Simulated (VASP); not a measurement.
The cell holds one Pt (fcc) (110) slab, with vacuum along c, ions free to move until forces fall under 0.03 eV/Å, no reconstruction beyond this cell, dipole correction on.

Input:

```yaml
crystal:
  lattice:
    - [2.80490, 0.00000, 0.00000]
    - [0.00000, 3.96672, 0.00000]
    - [0.00000, 0.00000, 26.39838]
  atoms:
    - { symbol: Pt, position: [0.00000, 0.00000, 0.31935] }
    - { symbol: Pt, position: [0.50000, 0.50000, 0.36393] }
    - { symbol: Pt, position: [0.00000, 0.00000, 0.42128] }
    - { symbol: Pt, position: [0.50000, 0.50000, 0.47353] }
    - { symbol: Pt, position: [0.00000, 0.00000, 0.52647] }
    - { symbol: Pt, position: [0.50000, 0.50000, 0.57872] }
    - { symbol: Pt, position: [0.00000, 0.00000, 0.63607] }
    - { symbol: Pt, position: [0.50000, 0.50000, 0.68065] }
```

Method: PBE GGA, VASP's PBE PAW potentials (set 64) (plane waves; VASP). Settings: 400 eV cut-off, 10×7×1 Γ-centred mesh, first-order Methfessel-Paxton smearing of 0.10 eV, potentials Pt.

Slab and bulk use different k-meshes, so the surface energy is good to a few per cent at best. Unless said otherwise, spin-orbit coupling is left out, though it shifts the bands of the heavy elements here.

### Question
Predict its surface energy, work function, band gap (on the k-mesh).

### Answer

```yaml
surface_energy: 1.88 J/m²
work_function: 5.28 eV
band gap (on the k-mesh): none (metal, semimetal or under 0.01 eV)
```

Measured: work function 5.53 eV (computed value off by -0.25 eV), as given by Abhirup Patra et al., Proceedings of the National Academy of Sciences (2017), arXiv:1702.08515.

The cell is a thin slab with vacuum, built from Pt (fcc): (110) face.
